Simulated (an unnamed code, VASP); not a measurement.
# Cross-check of GaCuCCl4O between VASP and the unnamed code, part 3 of 3

Wanted: the spread between two codes on one cell, functional and k mesh. The cell is taken from a series of runs on this material, whose earlier steps may have relaxed, scaled, displaced or heated it; both programs get it as it stands.

VASP 6.6.1 and the unnamed code.

So far. Step 2 (VASP: single point, PBE): The run ends at a pressure of 1.12 GPa, with forces up to 0.83 eV/Å. Step 6 (VASP: single point, LDA): The run ends at a pressure of -2.80 GPa, with forces up to 0.48 eV/Å.

### Step 9. VASP: single point, PBEsol

Level of this step: PBEsol, no spin polarisation; plane waves and PAW (Ga_d, Cu, C, Cl, O) (VASP).

A single point takes one fixed geometry, so differences don't come from the geometry; what else differs is listed under the comparison.

The input, INCAR:

```
SYSTEM = GaCuCCl4O
PREC = Accurate
ENCUT = 600
EDIFF = 1E-06
NELM = 120
ISMEAR = 0
SIGMA = 0.01
LREAL = .FALSE.
ALGO = Normal
GGA = PS
NBANDS = 78
LASPH = .TRUE.
LORBIT = 11
LWAVE = .FALSE.
LCHARG = .FALSE.
ISIF = 2
GGA_COMPAT = .FALSE.
EFERMI = MIDGAP
KPAR = 4
```

The input, POSCAR:

```
GaCuCCl4O
1.0
    6.8769000000      0.0000000000      0.0000000000
    0.5222281150      6.9960358808      0.0000000000
    3.0741926905      1.1449101349      8.1219214749
Ga Cu C Cl O
2 2 2 8 2
Direct
    0.2081665666      0.7574132111      0.7643240985
    0.7918334334      0.2425867889      0.2356759015
    0.0227451040      0.7338024064      0.2203571138
    0.9772548960      0.2661975936      0.7796428862
    0.2827240723      0.7757339647      0.2143510568
    0.7172759277      0.2242660353      0.7856489432
    0.9210642142      0.7569372920      0.9889027727
    0.0789357858      0.2430627080      0.0110972273
    0.7852164132      0.9565929156      0.3873724251
    0.2147835868      0.0434070844      0.6126275749
    0.8424017929      0.4560128272      0.3819958627
    0.1575982071      0.5439871728      0.6180041373
    0.4876463372      0.6931938752      0.8219630673
    0.5123536628      0.3068061248      0.1780369327
    0.4396928157      0.8115366937      0.2184202269
    0.5603071843      0.1884633063      0.7815797731
```

The input, KPOINTS:

```
Automatic mesh
0
Gamma
4 4 4
0 0 0
```

The projector-augmented-wave data sets are Ga_d, Cu, C, Cl and O (PBE family, release 64).

The run is started by

```console
mpirun -np 4 vasp_std
```

Numbers of over 12 decimals in the logs are rounded to 6 here.

Output:

```text
[banner, memory and clock lines left out]
running    4 mpi-ranks, on    1 nodes
[...]
[... a notice as in an earlier step ...]

 LDA part: xc-table for (Slater+PW92), standard interpolation
 POSCAR, INCAR and KPOINTS ok, starting setup
[...]
entering main loop
       N       E                     dE             d eps       ncg     rms          rms(c)
DAV:   1     0.164757359435E+04    0.16476E+04   -0.54819E+04  5860   0.193E+03
DAV:   2     0.310937120509E+03   -0.13366E+04   -0.12574E+04  6032   0.548E+02
DAV:   3    -0.366208904647E+02   -0.34756E+03   -0.33453E+03  6962   0.239E+02
DAV:   4    -0.788638931279E+02   -0.42243E+02   -0.41427E+02  8568   0.873E+01
[...]
DAV:  18    -0.740733542224E+02   -0.28560E-06   -0.14088E-05  8320   0.585E-02    0.140E-02
DAV:  19    -0.740733553642E+02   -0.11418E-05   -0.36135E-06  6168   0.256E-02    0.599E-03
DAV:  20    -0.740733559527E+02   -0.58846E-06   -0.36792E-06  4744   0.838E-03
   1 F= -.74073356E+02 E0= -.74073356E+02  d E =0.000000E+00
```

Hardware: 4 MPI ranks of Intel Xeon 6975P-C (Granite Rapids), shared host.

Parts of OUTCAR (step 9):

```text
  Total       -1.2988353     -2.2894361     -2.3970003      0.1364666     -0.0876761     -0.0087198
  in kB       -5.3255093     -9.3871896     -9.8282265      0.5595431     -0.3594911     -0.0357532
  external PRESSURE =      -8.1803084 kB  Pullay stress =       0.0000000 kB

 POSITION                                       TOTAL-FORCE (eV/Angst)
 -----------------------------------------------------------------------------------
      4.17676      6.17397      6.20778         0.011170     -0.001925      0.036731
      6.29656      1.96697      1.91414        -0.011170      0.001925     -0.036731
      1.21705      5.38600      1.78972         0.017693      0.041730      0.000760
      9.25627      2.75495      6.33220        -0.017693     -0.041730     -0.000760
      3.00833      5.67248      1.74094        -0.933664     -0.227548     -0.019629
      7.46499      2.46847      6.38098         0.933664      0.227548      0.019629
      9.76944      6.42777      8.03179         0.247814     -0.018438     -0.016000
      0.70388      1.71318      0.09013        -0.247814      0.018438      0.016000
      7.09027      7.13586      3.14621         0.035128      0.054719     -0.241065
      3.38305      1.00508      4.97571        -0.035128     -0.054719      0.241065
      7.20558      3.62763      3.10254        -0.000865     -0.030671     -0.214902
      3.26774      4.51331      5.01938         0.000865      0.030671      0.214902
      6.24237      5.79068      6.67592        -0.283598      0.045569     -0.033248
      4.23095      2.35026      1.44600         0.283598     -0.045569      0.033248
      4.11900      5.92761      1.77399         0.649609      0.157254      0.014520
      6.35432      2.21333      6.34793        -0.649609     -0.157254     -0.014520
 -----------------------------------------------------------------------------------
    total drift:                                0.000000     -0.000000      0.000000

  FREE ENERGIE OF THE ION-ELECTRON SYSTEM (eV)
  ---------------------------------------------------
  free  energy   TOTEN  =       -74.0733559527 eV

  energy  without entropy=      -74.0733559527  energy(sigma->0) =      -74.07335595

[... 2 parts as in an earlier step ...]

[... 1 further part left out ...]
[key lines of the parts left out:]
E-fermi :   1.4241
```

The run ends at a pressure of -0.82 GPa, with forces up to 0.96 eV/Å.

### Step 10. The unnamed code: single point, PBEsol

The same cell, functional and mesh now go to the unnamed code, which takes its cutoff from its data sets.

The cell is taken from a series of runs on this material, whose earlier steps may have relaxed, scaled, displaced or heated it; both programs get it as it stands.

The input, input.yaml:

```yaml
crystal:
  lattice:
    - [6.8769, 0.0, 0.0]
    - [0.522228115, 6.9960358808, 0.0]
    - [3.0741926905, 1.1449101349, 8.1219214749]
  atoms:
    - { symbol: Ga, position: [0.2081665666, 0.7574132111, 0.7643240985] }
    - { symbol: Ga, position: [0.7918334334, 0.2425867889, 0.2356759015] }
    - { symbol: Cu, position: [0.022745104, 0.7338024064, 0.2203571138] }
    - { symbol: Cu, position: [0.977254896, 0.2661975936, 0.7796428862] }
    - { symbol: C, position: [0.2827240723, 0.7757339647, 0.2143510568] }
    - { symbol: C, position: [0.7172759277, 0.2242660353, 0.7856489432] }
    - { symbol: Cl, position: [0.9210642142, 0.756937292, 0.9889027727] }
    - { symbol: Cl, position: [0.0789357858, 0.243062708, 0.0110972273] }
    - { symbol: Cl, position: [0.7852164132, 0.9565929156, 0.3873724251] }
    - { symbol: Cl, position: [0.2147835868, 0.0434070844, 0.6126275749] }
    - { symbol: Cl, position: [0.8424017929, 0.4560128272, 0.3819958627] }
    - { symbol: Cl, position: [0.1575982071, 0.5439871728, 0.6180041373] }
    - { symbol: Cl, position: [0.4876463372, 0.6931938752, 0.8219630673] }
    - { symbol: Cl, position: [0.5123536628, 0.3068061248, 0.1780369327] }
    - { symbol: O, position: [0.4396928157, 0.8115366937, 0.2184202269] }
    - { symbol: O, position: [0.5603071843, 0.1884633063, 0.7815797731] }
kpoints:
  mp_grid: { grid: [4, 4, 4] }
  band_path:
    path:
      - [0.0, 0.0, 0.0]
      - [0.0, -0.5, 0.0]
      - [-0.5, 0.0, 0.0]
      - [0.0, 0.0, -0.5]
      - [-0.5, -0.5, -0.5]
      - [-0.5, 0.0, -0.5]
      - [0.0, -0.5, -0.5]
      - [-0.5, -0.5, 0.0]
    npoints: 1
hamiltonian:
  xc: pbesol
  pseudopotentials: { kind: paw, paw: { folder: soft_1 }, xc_functional: pbe }
scf:
  occupations: { method: fixed }
  n_extra_bands: 9
output:
  eigenvalues: true
  forces: true
  stress: true
```

The run is started by

```console
dft run input.yaml --threads 2 --pin off --max-ram 73728MiB --backend cuda --events-out ev --progress --plain --runs-dir out --devices 1 --max-vram 13GiB
```

Output:

```text
[...]
GPUs: using 1 of 1 available (devices: 1).
[...]
GPU FFT provider: cuFFT
GPU libraries: cuBLAS 13.8.2, cuFFT 12.4.0, cuSOLVER 12.3.4
Crystal: 16 atoms, lattice volume = 390.754 Å³
Basis set: ecut = 420 eV, 7629 PW (Γ), exchange–correlation on 96×96×120 points (8 copies of the dense FFT grid, shifted against one another)
[...]
k-point 0: bands = [... 66 lower, 1.3388, 1.3896, 1.4863, 1.6070, 4.7346, 5.1233, 5.3518, 5.4014, ... 5 higher]
  k-point 1: bands = [... 66 lower, 1.3331, 1.4245, 1.5003, 1.5882, 4.7949, 5.0980, 5.3299, 5.4009, ... 5 higher]
  k-point 2: bands = [... 66 lower, 1.3394, 1.4541, 1.5070, 1.5590, 4.8778, 5.0693, 5.3173, 5.3871, ... 5 higher]
  k-point 35: bands = [... 66 lower, 1.2481, 1.3307, 1.5203, 1.5791, 5.2851, 5.3097, 5.3302, 5.4256, ... 5 higher]
[key lines of the parts left out:]
SCF converged after 14 iterations
Free energy (F): -30773.681908 eV
Fermi energy:    1.623308 eV
P = ⅓ Tr σ = -1.0061 GPa (-10.061 kbar)
```

It took 11 s on 1 × NVIDIA H100 80GB HBM3 (shared by up to 6 runs) with 2 threads of AMD EPYC 7R13 (Zen 3), shared host; peak memory 1.1 GiB.

### Step 11. Differences

What differs besides the data sets and the points named for the pairs above, as far as they apply: the data sets hold 140 valence electrons in the unnamed code (on its PAW soft_1 files) and 124 in VASP; the unnamed code makes its cores anew for this functional, VASP keeps those of its PBE data sets. Total energies have different zeros and are not compared.

Both answers:

```tsv
quantity	unnamed code	VASP	difference
pressure (GPa)	-1.01	-0.82	-0.19
gap on the k mesh (eV)	3.111	3.153	-0.042
```

Forces on 7 of the 16 atoms, those with the largest forces and the largest differences (eV/Å; atoms numbered as in POSCAR):

```tsv
atom	unnamed code x, y, z	VASP x, y, z
C5	-0.045, -0.022, 0.008	-0.934, -0.228, -0.020
C6	0.045, 0.022, -0.008	0.934, 0.228, 0.020
Cl9	0.042, 0.024, -0.237	0.035, 0.055, -0.241
Cl13	-0.245, 0.039, -0.025	-0.284, 0.046, -0.033
Cl14	0.245, -0.039, 0.025	0.284, -0.046, 0.033
O15	-0.256, -0.050, -0.012	0.650, 0.157, 0.015
O16	0.256, 0.050, 0.012	-0.650, -0.157, -0.015
```

The forces differ by 266 meV/Å r.m.s., which is 102.2 % of the r.m.s. force of 0.261 eV/Å (both taken over all components). A gap on the mesh is an upper bound, since the band edges may lie between its points.

### Step 12. Summary of results

```json
{
  "r.m.s. force difference (single point, PBE)": "100 % of the r.m.s. force",
  "r.m.s. force difference (single point, LDA)": "270 meV/Å",
  "difference in gap on the k mesh (single point, LDA)": "-0.050 eV",
  "r.m.s. force difference (single point, PBEsol)": "102 % of the r.m.s. force",
  "difference in gap on the k mesh (single point, PBEsol)": "-0.042 eV"
}
```

In words: The r.m.s. force difference is 102 % of the r.m.s. force (single point, PBEsol), beyond the 3 % picked in this series as the mark of a large difference. The data sets hold unlike numbers of valence electrons (140 in the unnamed code and 124 in VASP), so part of the differences may come from the potentials. Single point, PBE, VASP with the data sets Ga_d, Cu_sv_GW, C, Cl and O and a cutoff of 700 eV: the difference in pressure goes from -0.17 to 0.18 GPa; the difference in gap on the k mesh goes from -0.038 to -0.016 eV. What causes the difference of the single point, LDA pair stays open here. What causes the difference of the single point, PBEsol pair stays open here. How closely two codes agree says nothing of how well the functional describes the real material.

[Lines on the potential files, build, host, timing and source positions are cut from VASP's logs without a mark.]

[Logs are printed without paths, hosts, clocks, repeated set-up lines and the standing remarks that a program may print on its own settings, such as how far it seeks lower states.]

[Hosts, paths, dates, database ids (printed as entryN), source tags and the programs' standing remarks are cut or masked in the printed files.]

[VASP runs that did not converge can be left out without a line of their own.]
